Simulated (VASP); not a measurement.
# WSeS in VASP: a series of runs

WSeS is run at these levels: PBE+D3(BJ); tasks: single point.

Everything below comes from runs of VASP 6.6.1. Logs are shortened: lines on timing, memory, paths and dates and some standing lists are left out, and cuts for length are marked.

## (1) The cell of the first run

The cell holds a slab with vacuum, 6 atoms: a = 3.222 Å, b = 3.222 Å, c = 24.021 Å, α = 90.00°, β = 90.00°, γ = 120.00°.

## (2) Single point, PBE+D3(BJ)

Input file INCAR:

```
SYSTEM = WSeS
  PREC = Accurate
  ENCUT = 400
  EDIFF = 1E-6
  ISMEAR = 0
  SIGMA = 0.05
  LREAL = .FALSE.
  LASPH = .TRUE.
  NELM = 120
  ALGO = Normal
  ISIF = 2
  LWAVE = .FALSE.
  LCHARG = .FALSE.
  LDIPOL = .TRUE.
  IDIPOL = 3
  DIPOL = 0.5 0.5 0.399
  GGA = PE
  IVDW = 12
  NBANDS = 35
  GGA_COMPAT = .FALSE.
  NELMDL = -8
```

Input file KPOINTS:

```
regular mesh
0
G
  9 9 1
  0 0 0
```

Input file POSCAR:

```
WSeS
1.0
    3.2216032673      0.0000000000      0.0000000000
   -1.6108016337      2.7899902704      0.0000000000
    0.0000000000      0.0000000000     24.0207153933
Se W S
2 2 2
Direct
    0.6666666667      0.3333333333      0.1873383006
    0.6666666667      0.3333333333      0.4718369099
    0.3333333333      0.6666666667      0.2588637367
    0.3333333333      0.6666666667      0.5433285045
    0.6666666667      0.3333333333      0.3229793451
    0.6666666667      0.3333333333      0.6075362696
```

Potentials or basis: VASP PAW PBE potentials, release 64 (Se, W_sv, S).

Launch:

```sh
cat potpaw_PBE.64/Se/POTCAR potpaw_PBE.64/W_sv/POTCAR potpaw_PBE.64/S/POTCAR > POTCAR
mpirun -np 1 vasp_std > vasp.out
```

OUTCAR:

```text
SYSTEM = WSeS
   PREC = Accurate
   ENCUT = 400
   EDIFF = 1E-6
   ISMEAR = 0
   LREAL = .FALSE.
   LASPH = .TRUE.
   NELM = 120
   ISIF = 2
   GGA = PE
   IVDW = 12
   NELMDL = -8
 IVDW          = 12

 ion  position               nearest neighbor table
   1  0.667  0.333  0.187-   3 2.53   3 2.53   3 2.53
   2  0.667  0.333  0.472-   4 2.53   4 2.53   4 2.53
   3  0.333  0.667  0.259-   5 2.41   5 2.41   5 2.41   1 2.53   1 2.53   1 2.53
   4  0.333  0.667  0.543-   6 2.42   6 2.42   6 2.42   2 2.53   2 2.53   2 2.53
   5  0.667  0.333  0.323-   3 2.41   3 2.41   3 2.41
   6  0.667  0.333  0.608-   4 2.42   4 2.42   4 2.42

  LATTYP: Found a hexagonal cell.
 ALAT       =     3.2216032673
 C/A-ratio  =     7.4561370226

  Lattice vectors:

 A1 = (   3.2216032673,   0.0000000000,   0.0000000000)
 A2 = (  -1.6108016337,   2.7899902704,   0.0000000000)
 A3 = (   0.0000000000,   0.0000000000,  24.0207153933)

Analysis of symmetry for initial positions (statically):
=====================================================================
 Subroutine PRICEL returns:
 Original cell was already a primitive cell.

 Routine SETGRP: Setting up the symmetry group for a
 hexagonal supercell.

 Subroutine GETGRP returns: Found  6 space group operations
 (whereof  6 operations were pure point group operations)
 out of a pool of 24 trial point group operations.

The static configuration has the point symmetry C_3v.

Analysis of symmetry for dynamics (positions and initial velocities):
=====================================================================
 Subroutine PRICEL returns:
 Original cell was already a primitive cell.

 Routine SETGRP: Setting up the symmetry group for a
 hexagonal supercell.

 Subroutine GETGRP returns: Found  6 space group operations
 (whereof  6 operations were pure point group operations)
 out of a pool of 24 trial point group operations.

The dynamic configuration has the point symmetry C_3v.

 Subroutine INISYM returns: Found  6 space group operations
 (whereof  6 operations are pure point group operations),
 and found     1 'primitive' translations

----------------------------------------------------------------------------------------

                                     Primitive cell

  volume of cell :     215.9040

  direct lattice vectors                    reciprocal lattice vectors
     3.221603267  0.000000000  0.000000000     0.310404453  0.179212095  0.000000000
    -1.610801634  2.789990270  0.000000000     0.000000000  0.358424189  0.000000000
     0.000000000  0.000000000 24.020715393     0.000000000  0.000000000  0.041630733

  length of vectors
     3.221603267  3.221603267 24.020715393     0.358424189  0.358424189  0.041630733

  position of ions in fractional coordinates (direct lattice)
     0.666666667  0.333333333  0.187338301
     0.666666667  0.333333333  0.471836910
     0.333333333  0.666666667  0.258863737
     0.333333333  0.666666667  0.543328505
     0.666666667  0.333333333  0.322979345
     0.666666667  0.333333333  0.607536270

  ion indices of the primitive-cell ions
   primitive index   ion index
                 1           1
                 2           2
                 3           3
                 4           4
                 5           5
                 6           6

----------------------------------------------------------------------------------------

 KPOINTS: regular mesh

Automatic generation of k-mesh.
 Grid dimensions read from file:
 generate k-points for:    9    9    1

 Generating k-lattice:

  Cartesian coordinates                     Fractional coordinates (reciprocal lattice)
     0.034489384  0.019912455  0.000000000     0.111111111 -0.000000000  0.000000000
     0.000000000  0.039824910  0.000000000     0.000000000  0.111111111  0.000000000
     0.000000000  0.000000000  0.041630733     0.000000000  0.000000000  1.000000000

  Length of vectors
     0.039824910  0.039824910  0.041630733

  Shift w.r.t. Gamma in fractional coordinates (k-lattice)
     0.000000000  0.000000000  0.000000000

 Subroutine IBZKPT returns following result:
 ===========================================

 Found     12 irreducible k-points:

 Following reciprocal coordinates:
            Coordinates               Weight
  0.000000  0.000000  0.000000      1.000000
  0.111111  0.000000  0.000000      6.000000
  0.222222  0.000000  0.000000      6.000000
  0.333333  0.000000  0.000000      6.000000
  0.444444  0.000000  0.000000      6.000000
  0.111111  0.111111  0.000000      6.000000
  0.222222  0.111111  0.000000     12.000000
  0.333333  0.111111  0.000000     12.000000
  0.444444  0.111111  0.000000      6.000000
  0.222222  0.222222  0.000000      6.000000
  0.333333  0.222222  0.000000     12.000000
  0.333333  0.333333  0.000000      2.000000
   k-points           NKPTS =     12   k-points in BZ     NKDIM =     12   number of bands    NBANDS=     35
   number of dos      NEDOS =    301   number of ions     NIONS =      6
   total plane-waves  NPLWV =  92160
   dimension x,y,z NGX =    24 NGY =   24 NGZ =  160
   dimension x,y,z NGXF=    48 NGYF=   48 NGZF=  320
   ions per type =               2   2   2
   NGX,Y,Z   is equivalent  to a cutoff of  12.38, 12.38, 11.07 a.u.
   NGXF,Y,Z  is equivalent  to a cutoff of  24.77, 24.77, 22.15 a.u.
 SYSTEM =  WSeS
   PREC   = accura    normal or accurate (medium, high low for compatibility)
   ISTART =      0    job   : 0-new  1-cont  2-samecut
   ICHARG =      2    charge: 1-file 2-atom 10-const
   ISPIN  =      1    spin polarized calculation?
   LNONCOLLINEAR =      F non collinear calculations
   LSORBIT =      F    spin-orbit coupling
   LASPH  =      T    aspherical Exc in radial PAW
   ENCUT  =  400.0 eV  29.40 Ry    5.42 a.u.   5.25  5.25 39.17*2*pi/ulx,y,z
   NELM   =    120;   NELMIN=  2; NELMDL= -8     # of ELM steps
   EDIFF  = 0.1E-05   stopping-criterion for ELM
   LREAL  =      F    real-space projection
   EDIFFG = 0.1E-04   stopping-criterion for IOM
   NSW    =      0    number of steps for IOM
   IBRION =     -1    ionic relax: 0-MD 1-quasi-New 2-CG
   NFREE  =      0    steps in history (QN), initial steepest desc. (CG)
   ISIF   =      2    stress and relaxation
   ISYM   =      2    0-nonsym 1-usesym 2-fastsym
   POTIM  = 0.5000    time-step for ionic-motion
   TEBEG  =    0.0;   TEEND  =   0.0 temperature during run
   PSTRESS=    0.0 pullay stress
   NELECT =      52.0000    total number of electrons
   NUPDOWN=      -1.0000    fix difference up-down
   EMIN   =  10.00;   EMAX   =-10.00  energy-range for DOS
   EFERMI =   0.00;   METHOD = LEGACY
   ISMEAR =     0;   SIGMA  =   0.05  broadening in eV -4-tet -1-fermi 0-gaus
   EFERMI_NEDOS =   21; number of points for ismear=-14 and -15
   IALGO  =     38    algorithm
   IMIX   =      4    mixing-type and parameters
     AMIX     =   0.40;   BMIX     =  1.00
     AMIX_MAG =   1.60;   BMIX_MAG =  1.00
  volume/ion in A,a.u.               =      35.98       242.83
  Fermi-wavevector in a.u.,A,eV,Ry     =   1.018566  1.924810 14.115719  1.037476
  Thomas-Fermi vector in A             =   2.152030
   LORBIT       =      0    0 simple, 1 ext, 2 COOP (PROOUT), +10 PAW based schemes
   GGA     = PE    functional components
   LHFCALC =     F    Hartree Fock is set to
   AEXX    =    0.0000 exact exchange contribution
   IVDW    =    12    specifies the selected vdW correction
   LEPSILON=     F    determine dielectric tensor
   LRPA    =     F    only Hartree local field effects (RPA)
 non-spin polarized calculation
 Gauss-broadening in eV      SIGMA  =   0.05
  energy-cutoff  :      400.00
  volume of cell :      215.90
 maximum number of plane-waves:      3945
 NGX is ok and might be reduce to    24
   NGX = 11   NGY = 11   NGZ = 79

 dipolmoment           0.000000      0.000000     -0.000028 electrons x Angstroem

 number of electron      51.9999999 magnetization

 dipolmoment           0.000000      0.000000      0.067257 electrons x Angstroem

 Free energy of the ion-electron system (eV)
  ---------------------------------------------------
  ext. energy  EPLUGINS =         0.00000000
  ---------------------------------------------------
  free energy    TOTEN  =       -45.16963637 eV

  energy without entropy =      -45.16963637  energy(sigma->0) =      -45.16963637

 E-fermi :   1.3540     XC(G=0):  -6.2199

 val. band max:        1.1388885760   @ k =   0.3333   0.3333   0.0000
 cond. band min:       2.2994976987   @ k =   0.3333   0.3333   0.0000
 fundamental gap:      1.1606091227
 Fermi energy:         1.3539800781

 k-point     1 :       0.0000    0.0000    0.0000
  band No.  band energies     occupation
      1     -73.4979      2.00000
      2     -72.8495      2.00000
      3     -37.7507      2.00000
      4     -37.5914      2.00000
      5     -37.5914      2.00000
      6     -37.1005      2.00000
[... 27 lines left out ...]
     34       4.3639      0.00000
     35       4.9462      0.00000

 k-point     2 :       0.1111    0.0000    0.0000
  band No.  band energies     occupation
      1     -73.4963      2.00000
      2     -72.8478      2.00000
      3     -37.7444      2.00000
      4     -37.6261      2.00000
      5     -37.5995      2.00000
      6     -37.0941      2.00000
[... 27 lines left out ...]
     34       4.4977      0.00000
     35       5.3161      0.00000

 k-point     3 :       0.2222    0.0000    0.0000
  band No.  band energies     occupation
      1     -73.4921      2.00000
      2     -72.8437      2.00000
      3     -37.7283      2.00000
      4     -37.7127      2.00000
      5     -37.6199      2.00000
      6     -37.0780      2.00000
[... 27 lines left out ...]
     34       5.1037      0.00000
     35       6.0127      0.00000
[... 267 lines left out ...]
 k-point    11 :       0.3333    0.2222    0.0000
  band No.  band energies     occupation
      1     -73.4830      2.00000
      2     -72.8345      2.00000
      3     -37.8377      2.00000
      4     -37.7281      2.00000
      5     -37.6925      2.00000
      6     -37.1891      2.00000
[... 27 lines left out ...]
     34       5.9946      0.00000
     35       6.4372      0.00000

 k-point    12 :       0.3333    0.3333    0.0000
  band No.  band energies     occupation
      1     -73.4822      2.00000
      2     -72.8337      2.00000
      3     -37.8078      2.00000
      4     -37.7792      2.00000
      5     -37.6893      2.00000
      6     -37.1592      2.00000
[... 27 lines left out ...]
     34       6.4664      0.00000
     35       6.5292      0.00000

------------------------ aborting loop because EDIFF is reached ----------------------------------------

 vacuum level on the upper side and lower side of the slab       (xc-potential included)         0.515        -0.758

 Edisp (eV)   -2.20202

 E8    (eV) :    -0.9851

  FORCE on cell =-STRESS in cart. coord.  units (eV):
  Direction    XX          YY          ZZ          XY          YZ          ZX
  --------------------------------------------------------------------------------------
  -------------------------------------------------------------------------------------
  Total      -0.09230    -0.09230     0.11351     0.00000    -0.00000     0.00000
  in kB      -0.68492    -0.68492     0.84232     0.00000    -0.00000     0.00000
  external pressure =       -0.18 kB  Pullay stress =        0.00 kB

 VOLUME and BASIS-vectors are now :
 -----------------------------------------------------------------------------
  energy-cutoff  :      400.00
  volume of cell :      215.90
      direct lattice vectors                 reciprocal lattice vectors
     3.221603267  0.000000000  0.000000000     0.310404453  0.179212095  0.000000000
    -1.610801634  2.789990270  0.000000000     0.000000000  0.358424189  0.000000000
     0.000000000  0.000000000 24.020715393     0.000000000  0.000000000  0.041630733

 POSITION                                       TOTAL-FORCE (eV/Angst)
 -----------------------------------------------------------------------------------
      1.61080      0.93000      4.50000        -0.000000     -0.000000     -0.048342
      1.61080      0.93000     11.33386        -0.000000      0.000000     -0.047181
     -0.00000      1.85999      6.21809         0.000000     -0.000000      0.041713
     -0.00000      1.85999     13.05114         0.000000     -0.000000      0.041426
      1.61080      0.93000      7.75819        -0.000000      0.000000      0.005196
      1.61080      0.93000     14.59346        -0.000000      0.000000      0.007189
 -----------------------------------------------------------------------------------
    total drift:                               -0.000000     -0.000000     -0.001234

  FREE ENERGIE OF THE ION-ELECTRON SYSTEM (eV)
  ---------------------------------------------------
  free  energy   TOTEN  =       -47.3716602387 eV

  energy  without entropy=      -47.3716602387  energy(sigma->0) =      -47.37166024

 vacuum level on the upper side and lower side of the slab         6.806         5.510
```

Wall time 4.1 min (1 thread of Intel Xeon 8259CL, shared host); peak memory 0.33 GiB.

What came out:

- Free energy: -47.3717 eV
- Largest force: 0.048 eV/Å
- Band gap on the k mesh: 1.16 eV
- Dispersion energy per atom: -0.367 eV

Forces on the atoms (eV/Å):
```
Se   0.000  0.000 -0.048
Se   0.000  0.000 -0.047
W    0.000  0.000  0.042
W    0.000  0.000  0.041
S    0.000  0.000  0.005
S    0.000  0.000  0.007
```

Caveat: spin-orbit coupling is left out, which moves the levels of the heavy elements.

## (3) Single point, PBE+D3(BJ) (layers slid over each other, then relaxed in part)

Input file INCAR:

```
SYSTEM = WSeS
PREC = Accurate
ENCUT = 400
EDIFF = 1E-6
ISMEAR = 0
SIGMA = 0.05
LREAL = .False.
LASPH = .True.
NELM = 120
ALGO = Normal
ISIF = 2
LWAVE = .False.
LCHARG = .True.
LDIPOL = .True.
IDIPOL = 3
DIPOL = 0.5 0.5 0.386
GGA = PE
IVDW = 12
LELF = .True.
LVHAR = .True.
LVACPOTAV = .True.
NBANDS = 35
GGA_COMPAT = .False.
NELMDL = -8
```

Input file KPOINTS:

```
regular mesh
0
Gamma
  9 9 1
  0 0 0
```

Input file POSCAR:

```
WSeS
1.0
    3.2216032673      0.0000000000      0.0000000000
   -1.6108016337      2.7899902704      0.0000000000
    0.0000000000      0.0000000000     24.0207153933
Se W S
2 2 2
Direct
    0.6666666667      0.3333333333      0.1873383006
    1.0000000000      1.0000000000      0.4456788393
    0.3333333333      0.6666666667      0.2588635806
    0.6666666667      1.3333333333      0.5171132088
    0.6666666667      0.3333333333      0.3229208716
    1.0000000000      1.0000000000      0.5813071950
```

Potentials or basis: VASP PAW PBE potentials, release 64 (Se, W_sv, S).

Launch:

```sh
cat potpaw_PBE.64/Se/POTCAR potpaw_PBE.64/W_sv/POTCAR potpaw_PBE.64/S/POTCAR > POTCAR
mpirun -np 1 vasp_std > vasp.out
```

Wall time 4.3 min (1 thread of Intel Xeon 8259CL, shared host); peak memory 0.33 GiB.

It converged, with:

```
Free energy                : -47.4727 eV
Largest force              : 0.048 eV/Å
Band gap on the k mesh     : 1.11 eV (least direct gap 1.27 eV)
Dispersion energy per atom : -0.388 eV
```

Forces on the atoms (eV/Å):
```
Se   0.000  0.000 -0.047
Se   0.000  0.000 -0.048
W    0.000  0.000  0.038
W    0.000  0.000  0.044
S    0.000  0.000  0.006
S    0.000  0.000  0.006
```

Levels at points of the mesh, in eV from the valence-band top:
```tsv
k point	band 23	band 24	band 25	band 26	band 27	band 28	band 29	band 30
(0.00, 0.00, 0.00)	-1.38	-1.38	-0.67	0.00	2.24	2.24	2.53	2.53
```

Caveat: the cell differs from its parent crystal (layers slid over each other, then relaxed in part); spin-orbit coupling is left out, which moves the levels of the heavy elements.

(Part 1 of 2 ends here.)
